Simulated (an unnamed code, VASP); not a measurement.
## Cross-check of La2O3 between VASP and the unnamed code

Aim: how closely do two programs agree when they are given the same cell, functional and k mesh? Of the first pair: The structure shown is the start of the unnamed-code relaxation below; VASP solves that cell, so the two are compared at the walk's first step.

Method: plane waves, with VASP 6.6.1 beside it; LDA, in the unnamed code.

## (1) Starting point

The structure is trigonal, space group P-3m1 (No. 164). The conventional cell has a = 3.855 Å, b = 3.855 Å, c = 6.189 Å, α = 90.00°, β = 90.00°, γ = 120.00°. Nearest to O lie 4 La at 2.33 to 2.46 Å. O has 6 La at 2.70 Å nearest. Nearest to La lie 7 O at 2.33 to 2.70 Å. Farther neighbours and most contacts between anions are not listed.

## (2) the unnamed code: relaxation, LDA

The unnamed code runs on its PAW soft_1 files.

The two programs are compared at the cell with which this relaxation starts, whose forces are those of its first step.

The input, input.yaml:

```yaml
crystal:
  lattice:
    - [3.8549216452, 0.0, 0.0]
    - [-1.9274608226, 3.3384600744, 0.0]
    - [0.0, 0.0, 6.1887537829]
  atoms:
    - { symbol: O, position: [0.6666666771, 0.3333333229, 0.3566271499] }
    - { symbol: O, position: [0.3333333229, 0.6666666771, 0.6433728501] }
    - { symbol: O, position: [0.0, 0.0, 0.0] }
    - { symbol: La, position: [0.6666666648, 0.3333333352, 0.7536800528] }
    - { symbol: La, position: [0.3333333352, 0.6666666648, 0.2463199472] }
kpoints:
  mp_grid: { grid: [9, 9, 4] }
hamiltonian:
  xc: lda
  pseudopotentials: { kind: paw, paw: { folder: soft_1 }, xc_functional: pbe }
scf:
  occupations: { method: fixed }
output:
  forces: true
  stress: true
  eigenvalues: true
relax:
  adjacent_minimum: "off"
  f_tol: 0.001
  max_steps: 60
  cell: { stress_tol: 0.01, fix: [c, angles] }
```

Launch:

```sh
dft run input.yaml --threads 8 --pin off --max-ram 16384MiB --backend cpu --events-out ev --progress --plain --runs-dir out
```

Numbers of over 12 decimals in the logs are rounded to 6 here.

The program printed:

```text
Warning: crystal.symmetry: narrowed to the stabiliser of the fixed cell quantities (relax.cell.fix) — unitary ops 12 → 4. The narrowing is safe, since a smaller group never makes results wrong: the run goes on under it, on as many k-points as the starting group would need, or more. Excluded: 8 operations that would move a fixed cell quantity at a test strain (relax.cell.fix fixes c, alpha, beta, gamma). The cell can leave their symmetry as it relaxes.
Engine: dft, aarch64-unknown-linux-gnu
Pseudopotentials: kind: paw
Pseudopotential: O, paw, valence charge 6, recommended cutoff 420 eV (normal), soft_1/O.paw
Pseudopotential: La, paw, valence charge 11, recommended cutoff 420 eV (normal), soft_1/La.paw
Functional definition: SPW92
  exchange = slater_x
  correlation = pw_c
Crystal: 5 atoms, lattice volume = 79.646 Å³
Basis set: ecut = 420 eV, 1557 PW (Γ)
Bands: 25, of which v1, the nominal top of the filled ones, is band 20 counted from 1 (19 counted from 0)
Symmetry: 4 space group operations
k-points: 95 of 324
Non-local potential: O, projectors of the file, l = 0: 2, l = 1: 2, l = 2: 1
Non-local potential: La, projectors of the file, l = 0: 3, l = 1: 2, l = 2: 2, l = 3: 3
PAW form: soft (Blöchl's): semilocal exchange-correlation on the pseudo side does not see the compensation charge
PAW frozen core: O, regenerated for the run's functional, and the local potential with it (the file was generated under x = pbe(κ = 0.804, μ = 0.219515), c = pbe(β = 0.066725))
PAW frozen core: La, regenerated for the run's functional, and the local potential with it (the file was generated under x = pbe(κ = 0.804, μ = 0.219515), c = pbe(β = 0.066725))
PAW one-centre angular grid: O, 110 points (default); XC on 64 Gauss nodes
PAW one-centre angular grid: La, 590 points (default); XC on 64 Gauss nodes
Initial density: superposition of atomic densities (chi_scale 0.1, normalization cell, long waves kept (reshape's long-wave potential 0.04 eV rms))
Initial wavefunctions: pseudopotential atomic-orbital guess
Functional: x = slater, c = lda
SCF iter   1: F=—  HF=-13829.071455 eV  |F-HF|=—  |Δ(HF+E_count)|=         —  Δρ=7.27e-2  dr2=3.98e0  ethr=3.10e-3  ⟨swp⟩=4.1  Hψ=9621  notcnv=0  defer=146
preconditioner: auto → Resta (q_TF=auto, 2.432 Å⁻¹)  ε∞=5.7  [insulator: Δε(μ)=2.883 eV  Ē_g=11.522 eV  n_scr=22 (ndim 8)  ℏωp=25.0 eV  f_vac=0.000  ε∞_Penn≈5.7]
SCF iter   2: F=—  HF=-13828.467644 eV  |F-HF|=—  |Δ(HF+E_count)|=   6.04e-1  Δρ=3.50e-2  dr2=1.14e0  ethr=3.10e-3  ⟨swp⟩=5.0  Hψ=6209  notcnv=0  defer=183
SCF iter   3: F=—  HF=-13828.320413 eV  |F-HF|=—  |Δ(HF+E_count)|=   1.47e-1  Δρ=1.62e-2  dr2=2.83e-1  ethr=2.85e-3  ⟨swp⟩=2.2  Hψ=4215  notcnv=0  defer=164
SCF iter   4: F=—  HF=-13828.277713 eV  |F-HF|=—  |Δ(HF+E_count)|=   4.27e-2  Δρ=5.78e-3  dr2=3.04e-2  ethr=7.06e-4  ⟨swp⟩=4.3  Hψ=4532  notcnv=0  defer=264
SCF iter   5: F=—  HF=-13828.274241 eV  |F-HF|=—  |Δ(HF+E_count)|=   3.47e-3  Δρ=3.76e-3  dr2=1.09e-2  ethr=7.59e-5  ⟨swp⟩=4.5  Hψ=4508  notcnv=0  defer=278
SCF iter   6: F=—  HF=-13828.272884 eV  |F-HF|=—  |Δ(HF+E_count)|=   1.36e-3  Δρ=9.92e-4  dr2=7.99e-4  ethr=2.72e-5  ⟨swp⟩=2.6  Hψ=3412  notcnv=0  defer=280
SCF iter   7: F=—  HF=-13828.273214 eV  |F-HF|=—  |Δ(HF+E_count)|=   3.30e-4  Δρ=1.91e-4  dr2=3.47e-5  ethr=2.00e-6  ⟨swp⟩=2.9  Hψ=3678  notcnv=0  defer=280
SCF iter   8: F=—  HF=-13828.273220 eV  |F-HF|=—  |Δ(HF+E_count)|=   6.40e-6  Δρ=3.09e-5  dr2=1.09e-6  ethr=8.67e-8  ⟨swp⟩=2.1  Hψ=4121  notcnv=0  defer=279
SCF iter   9: F=-13828.273220 eV  HF=-13828.273220 eV  |F-HF|=1.52e-8  |Δ(HF+E_count)|=   1.65e-8  Δρ=6.52e-6  dr2=3.51e-8  ethr=2.50e-10  ⟨swp⟩=16.4  Hψ=17665  notcnv=0
SCF 1 converged in 9 iterations: F = -13828.273220 eV  dr2 = 3.51e-8
  greatest PAW one-centre occupation: 0.972 electrons in one spin orbital (limit 2), on the La atom at site 4 (counted from 0), in its partial waves of l = 0
relax step   1: F+E_penalty+E_count = -13828.27321993 eV  Δ(F+E_penalty+E_count) = +0.000e0 eV  max|allowed force component| = 8.923e-2 eV/Å  Δτ_max = 0.0000 Å  P = -2.073 GPa  Ω = 79.646 Å³  fix = [c, alpha, beta, gamma]  reactions: c -4.388 GPa; alpha +0.000, beta -0.000, gamma -0.000 GPa/rad  (9 SCF iters, dr2 threshold 1.00e-7 eV, accepted)
[...]
relax step   7: F+E_penalty+E_count = -13828.27466885 eV  Δ(F+E_penalty+E_count) = +8.520e-4 eV  max|allowed force component| = 2.753e-5 eV/Å  Δτ_max = 0.0000 Å  P = -1.291 GPa  Ω = 79.291 Å³  fix = [c, alpha, beta, gamma]  reactions: c -3.824 GPa; alpha +0.000, beta -0.000, gamma -0.000 GPa/rad  stress off target by 2.41e-2 GPa on what of the cell is left free  SCF on the basis re-selected at this cell (its energy is not comparable with the rows above)  (6 SCF iters)
[...]
relax step   8: F+E_penalty+E_count = -13828.27469601 eV  Δ(F+E_penalty+E_count) = -2.715e-5 eV  max|allowed force component| = 3.522e-4 eV/Å  Δτ_max = 0.0000 Å  P = -1.270 GPa  Ω = 79.280 Å³  energy of the carried Pulay correction = +2.639e-5 eV  fix = [c, alpha, beta, gamma]  reactions: c -3.813 GPa; alpha +0.000, beta -0.000, gamma -0.000 GPa/rad  (4 SCF iters, dr2 threshold 1.45e-9 eV, accepted)
[...]
relax step   9: F+E_penalty+E_count = -13828.27469601 eV  Δ(F+E_penalty+E_count) = -6.548e-11 eV  max|allowed force component| = 3.559e-4 eV/Å  Δτ_max = 0.0000 Å  P = -1.270 GPa  Ω = 79.280 Å³  fix = [c, alpha, beta, gamma]  reactions: c -3.813 GPa; alpha +0.000, beta -0.000, gamma -0.000 GPa/rad  stress off target by 1.05e-3 GPa on what of the cell is left free  SCF on the basis re-selected at this cell (its energy is not comparable with the rows above)  (6 SCF iters)
basis re-selected at this cell: Δ(F+E_penalty+E_count) = -6.548e-11 eV, ΔP = -0.000 GPa vs the last step (what re-selecting the basis moved, of the pressure what is left beyond the Pulay correction that the steps carried, after the strain that the cell walked since its last selection, with what the two solves' SCF thresholds leave and, on support functions, any second-order correction that the steps lacked; it is no  [...]
SCF converged after 6 iterations
Free energy (F): -13828.274696 eV
Harris-Foulkes:  -13828.274696 eV  (|F-HF|=1.82e-12)
Internal energy: -13828.274696 eV  (E = F + TS)
E sigma→0 (E₀):  -13828.274696 eV
Fermi energy:    9.711966 eV
--- Per-component energies (eV) ---
  E_band       = -4.052724
  E_kinetic    = 880.913522
  E_local      = -1467.659482  (includes V_loc(G=0)·N_el)
  E_nonlocal   = 344.604683
  E_hartree    = 545.328196
  E_xc         = -499.144581
  E_vxc        = -566.638907  (∫ρ·V_xc dr)
  E_paw        = -10943.143422  (= ΣΔE_a)
  E_vpaw       = -285.931256  (= ΣTr[D̂ρ^β])
  E_aug_tail   = 0.002335  (compensation charges beyond the density's cutoff)
  E_ewald      = -2690.110365
  E_core_change = 0.934417  (= ΣΔE_core)
  E_smearing   = -0.000000  (= −TS)
  E_closure    = 0.000000  (closes the sum)
  Σ components = -13828.274696   (vs F -13828.274696, Δ=0.00e0)
--- Forces (eV/Å), atoms counted from 1 ---
  atom   1  O      0.00000000    -0.00000000     0.00035588
  atom   2  O     -0.00000000     0.00000000    -0.00035588
  atom   3  O      0.00000000     0.00000000     0.00000000
  atom   4  La     0.00000000    -0.00000000     0.00012520
  atom   5  La    -0.00000000     0.00000000    -0.00012520
  max |Σ_I F_I| component: 0.00e0 eV/Å
--- Stress (GPa, compression-positive) ---
        0.001052       0.000002       0.000001
        0.000002       0.001055      -0.000000
        0.000001      -0.000000      -3.813286
  P = ⅓ Tr σ = -1.2704 GPa (-12.704 kbar)
--- Band table (eV; the first three rows and the last of 95) ---
  k-point 0: bands = [... 16 lower, 7.8659, 9.2224, 9.2224, 9.5170, 13.8878, 14.3966, 14.3966, 14.8478, ... 1 higher]
  k-point 1: bands = [... 16 lower, 8.2343, 9.2138, 9.2627, 9.2627, 14.0436, 14.4593, 14.4593, 14.8601, ... 1 higher]
  k-point 2: bands = [... 16 lower, 8.6710, 8.7161, 9.3088, 9.3088, 14.3572, 14.5164, 14.5168, 14.5168, ... 1 higher]
  k-point 94: bands = [... 16 lower, 8.8950, 9.1091, 9.2754, 9.4183, 13.6188, 14.4571, 14.8340, 14.9765, ... 1 higher]
--- Relaxed structure (7 steps of the walk, 5 accepted, 2 SCFs on fresh bases) ---
  F+E_penalty+E_count = -13828.27469601 eV   max|allowed force component| = 3.559e-4 eV/Å   (the final SCF, on the basis selected at the relaxed cell)
  cell:  # Å, volume = 79.2801 Å³
    - [3.846052, 0, 0]
    - [-1.923026, 3.330779, 0]
    - [0, 0, 6.1887537829]
  atoms:
    - { symbol: O, position: [0.666667, 0.333333, 0.357470] }
    - { symbol: O, position: [0.333333, 0.666667, 0.642530] }
    - { symbol: O, position: [0, 0, 0] }
    - { symbol: La, position: [0.666667, 0.333333, 0.753041] }
    - { symbol: La, position: [0.333333, 0.666667, 0.246959] }
```

Wall time 16 s (8 threads of Arm Neoverse V2, shared host); peak memory 0.56 GiB.

Reading the cycles: dr2 is the Hartree energy of the density residual (eV), the measure of convergence; HF is the Harris–Foulkes estimate of the energy, which meets the free energy F at convergence.

## (3) VASP: single point, LDA, start cell, pair 1

The same cell, functional (in two slightly different forms) and mesh now go to VASP, with its own data sets.

Lines of VASP's logs that name or quote its potential files are left out.

The input, INCAR:

```
SYSTEM = La2O3
PREC = Accurate
ENCUT = 520
EDIFF = 1E-06
NELM = 200
ISMEAR = 0
SIGMA = 0.01
LREAL = .FALSE.
ALGO = Normal
GGA = CA
NBANDS = 26
LASPH = .TRUE.
LORBIT = 11
LWAVE = .FALSE.
LCHARG = .FALSE.
ISIF = 2
GGA_COMPAT = .FALSE.
EFERMI = MIDGAP
LMAXMIX = 6
KPAR = 2
```

The input, POSCAR:

```
La2O3
1.0
    3.8549220000      0.0000000000      0.0000000000
   -1.9274610000      3.3384600000      0.0000000000
    0.0000000000      0.0000000000      6.1887540000
O La
3 2
Direct
    0.6666666667      0.3333333333      0.3566271983
    0.3333333333      0.6666666667      0.6433728017
    0.0000000000      0.0000000000      0.0000000000
    0.6666666667      0.3333333333      0.7536799815
    0.3333333333      0.6666666667      0.2463200185
```

The input, KPOINTS:

```
Automatic mesh
0
Gamma
9 9 4
0 0 0
```

Potentials, in the order of the species: O and La (LDA family, release 64).

Launch:

```sh
mpirun -np 2 vasp_std
```

The program printed:

```text
[banner, memory and clock lines left out]
running    2 mpi-ranks, on    1 nodes
 distrk:  each k-point on    1 cores,    2 groups
 distr:  one band on    1 cores,    1 groups

 POSCAR found type information on POSCAR O La
 POSCAR found :  2 types and       5 ions
 LDA part: xc-table for (Slater(with rela. corr.)+CA(PZ))
 , standard interpolation
 POSCAR, INCAR and KPOINTS ok, starting setup
 FFT: planning ... GRIDC
 FFT: planning ... GRID_SOFT
 FFT: planning ... GRID
 WAVECAR not read
 entering main loop
       N       E                     dE             d eps       ncg     rms          rms(c)
DAV:   1     0.465486935568E+03    0.46549E+03   -0.15622E+04  2284   0.240E+03
DAV:   2     0.806969643374E+02   -0.38479E+03   -0.37478E+03  3132   0.380E+02
DAV:   3    -0.344524728262E+02   -0.11515E+03   -0.11200E+03  3830   0.201E+02
DAV:   4    -0.504979746017E+02   -0.16046E+02   -0.16018E+02  3830   0.810E+01
DAV:   5    -0.514952551167E+02   -0.99728E+00   -0.99674E+00  3806   0.230E+01    0.149E+01
DAV:   6    -0.461076379644E+02    0.53876E+01   -0.49446E+01  3568   0.412E+01    0.781E+00
DAV:   7    -0.459580896120E+02    0.14955E+00   -0.56386E+00  4352   0.232E+01    0.356E+00
DAV:   8    -0.458787232129E+02    0.79366E-01   -0.60477E-01  3872   0.624E+00    0.125E+00
DAV:   9    -0.458598369026E+02    0.18886E-01   -0.85710E-02  3936   0.226E+00    0.363E-01
DAV:  10    -0.458606708745E+02   -0.83397E-03   -0.26891E-02  3760   0.113E+00    0.182E-01
DAV:  11    -0.458608748418E+02   -0.20397E-03   -0.76907E-03  4152   0.663E-01    0.118E-01
DAV:  12    -0.458607485673E+02    0.12627E-03   -0.22935E-03  3872   0.295E-01    0.383E-02
DAV:  13    -0.458607684919E+02   -0.19925E-04   -0.70019E-04  3888   0.175E-01    0.317E-02
DAV:  14    -0.458607501257E+02    0.18366E-04   -0.14864E-04  3912   0.106E-01    0.438E-03
DAV:  15    -0.458607511300E+02   -0.10044E-05   -0.89276E-06  3376   0.240E-02    0.268E-03
DAV:  16    -0.458607511212E+02    0.88512E-08   -0.45034E-07  2176   0.924E-03
   1 F= -.45860751E+02 E0= -.45860751E+02  d E =0.000000E+00
```

Hardware: 2 MPI ranks of Intel Xeon Platinum 8259CL at 2.50GHz (Skylake/Cascade Lake), shared host.

OUTCAR, selected parts (step 3):

```text
ion  position               nearest neighbor table
   1  0.667  0.333  0.357-   5 2.33   5 2.33   5 2.33   4 2.46
   2  0.333  0.667  0.643-   4 2.33   4 2.33   4 2.33   5 2.46
   3  0.000  0.000  0.000-   5 2.70   4 2.70   5 2.70   4 2.70   4 2.70   5 2.70
   4  0.667  0.333  0.754-   2 2.33   2 2.33   2 2.33   1 2.46   3 2.70   3 2.70   3 2.70
   5  0.333  0.667  0.246-   1 2.33   1 2.33   1 2.33   2 2.46   3 2.70   3 2.70   3 2.70

  LATTYP: Found a hexagonal cell.
 ALAT       =     3.8549220000
 C/A-ratio  =     1.6054161407

 Subroutine GETGRP returns: Found 12 space group operations
 (whereof 12 operations were pure point group operations)

The static configuration has the point symmetry D_3d.

 Found     43 irreducible k-points:

   k-points           NKPTS =     43   k-points in BZ     NKDIM =     43   number of bands    NBANDS=     26

   dimension x,y,z NGX =    30 NGY =   30 NGZ =   48
   dimension x,y,z NGXF=    60 NGYF=   60 NGZF=   96

   ENCUT  =  520.0 eV  38.22 Ry    6.18 a.u.   7.17  7.17 11.51*2*pi/ulx,y,z

   NELECT =      40.0000    total number of electrons

 k-points in reciprocal lattice and weights: Automatic mesh
   0.00000000  0.00000000  0.00000000       0.003
   0.11111111  0.00000000  0.00000000       0.019
   0.22222222  0.00000000  0.00000000       0.019
   0.33333333  0.00000000  0.00000000       0.019
   0.44444444  0.00000000  0.00000000       0.019
   0.11111111  0.11111111  0.00000000       0.019
   0.22222222  0.11111111  0.00000000       0.037
   0.33333333  0.11111111  0.00000000       0.037
   0.44444444  0.11111111  0.00000000       0.019
[...]
0.33333333  0.22222222  0.50000000       0.037
   0.33333333  0.33333333  0.50000000       0.006

 average (electrostatic) potential at core
       1 -68.0086       2 -68.0086       3 -67.5760       4 -94.6873       5 -94.6873

 E-fermi :   7.8197

 k-point     1 :       0.0000    0.0000    0.0000
  band No.  band energies     occupation
    ...
     16       3.6369      2.00000
     17       4.1222      2.00000
     18       5.4688      2.00000
     19       5.4688      2.00000
     20       5.7648      2.00000
     21      10.1266      0.00000
     22      10.5955      0.00000
     23      10.5955      0.00000
     24      11.0670      0.00000
     25      11.3134      0.00000
    ...

 k-point     2 :       0.1111    0.0000    0.0000
  band No.  band energies     occupation
    ...
     16       3.7306      2.00000
     17       4.5185      2.00000
     18       5.2809      2.00000
     19       5.4640      2.00000
     20       5.7011      2.00000
     21      10.2291      0.00000
     22      10.5729      0.00000
     23      10.6830      0.00000
     24      11.1153      0.00000
     25      11.2652      0.00000
    ...

 k-point     3 :       0.2222    0.0000    0.0000
  band No.  band energies     occupation
    ...
     16       4.1244      2.00000
     17       4.8654      2.00000
     18       4.9901      2.00000
     19       5.4936      2.00000
     20       5.6141      2.00000
     21      10.0928      0.00000
     22      10.5800      0.00000
     23      10.8811      0.00000
     24      11.2195      0.00000
     25      11.2243      0.00000
    ...

  Total       -0.4799863     -0.4799862     -2.2165764      0.0000000      0.0000000      0.0000000
  in kB       -9.6554919     -9.6554897    -44.5890572      0.0000000      0.0000000      0.0000000
  external PRESSURE =     -21.3000130 kB  Pullay stress =       0.0000000 kB

  energy-cutoff  :      520.00
  volume of cell :       79.65
      direct lattice vectors                 reciprocal lattice vectors
     3.854922000  0.000000000  0.000000000     0.259408621  0.149769654  0.000000000
    -1.927461000  3.338460000  0.000000000     0.000000000  0.299539309  0.000000000
     0.000000000  0.000000000  6.188754000     0.000000000  0.000000000  0.161583414

 POSITION                                       TOTAL-FORCE (eV/Angst)
 -----------------------------------------------------------------------------------
      1.92746      1.11282      2.20708        -0.000000      0.000000      0.008752
     -0.00000      2.22564      3.98168         0.000000     -0.000000     -0.008752
      0.00000      0.00000      0.00000         0.000000      0.000000      0.000000
      1.92746      1.11282      4.66434         0.000000      0.000000     -0.081079
     -0.00000      2.22564      1.52441        -0.000000      0.000000      0.081079
 -----------------------------------------------------------------------------------
    total drift:                               -0.000000      0.000000     -0.000000

  FREE ENERGIE OF THE ION-ELECTRON SYSTEM (eV)
  ---------------------------------------------------
  free  energy   TOTEN  =       -45.8607511212 eV

  energy  without entropy=      -45.8607511212  energy(sigma->0) =      -45.86075112

 total charge
# of ion       s       p       d       f       tot
--------------------------------------------------
    1        1.562   3.456   0.000   0.000   5.018
    2        1.562   3.456   0.000   0.000   5.018
    3        1.546   3.367   0.000   0.000   4.913
    4        2.038   5.688   0.679   0.265   8.671
    5        2.038   5.688   0.679   0.265   8.671
--------------------------------------------------
tot          8.745  21.657   1.359   0.530  32.290

[... 3 further parts left out ...]
```

The run ends at a pressure of -2.13 GPa, with forces up to 0.081 eV/Å.

## (4) Side by side

Known differences besides the potentials themselves: the two LDA forms differ slightly; fixed occupations in the unnamed code, narrow Gaussian smearing in VASP; the cutoff is 420 eV in the unnamed code and 520 eV in VASP; VASP's log shows a relativistic correction to its local exchange, the unnamed code's none. Total energies have different zeros and are not compared.

Forces (eV/Å; atoms numbered as in POSCAR):

| atom | unnamed code x, y, z | VASP x, y, z |
| --- | --- | --- |
| O1 | 0.000, 0.000, 0.009 | 0.000, 0.000, 0.009 |
| O2 | 0.000, 0.000, -0.009 | 0.000, 0.000, -0.009 |
| O3 | 0.000, 0.000, 0.000 | 0.000, 0.000, 0.000 |
| La4 | 0.000, 0.000, -0.089 | 0.000, 0.000, -0.081 |
| La5 | 0.000, 0.000, 0.089 | 0.000, 0.000, 0.081 |

The forces differ by 3.0 meV/Å r.m.s., which is 10.0 % of the r.m.s. force of 0.030 eV/Å (both taken over all components).

## (5) the unnamed code: relaxation, LDA

This run makes the geometry at which the two programs are then compared. The cell compared in this pair holds 79.28 Å³, against 79.65 Å³ for the pair before.

The structure compared here is the end of the unnamed-code relaxation.

This is the run of step 2 again, met here at its other cell.

(Continued in part 2 of 2.)

[Lines on the potential files, build, host, timing and source positions are cut from VASP's logs without a mark.]

[Logs are printed without paths, hosts, clocks, repeated set-up lines and the standing remarks that a program may print on its own settings, such as how far it seeks lower states.]

[Hosts, paths, dates, database ids (printed as entryN), source tags and the programs' standing remarks are cut or masked in the printed files.]

[VASP runs that did not converge can be left out without a line of their own.]
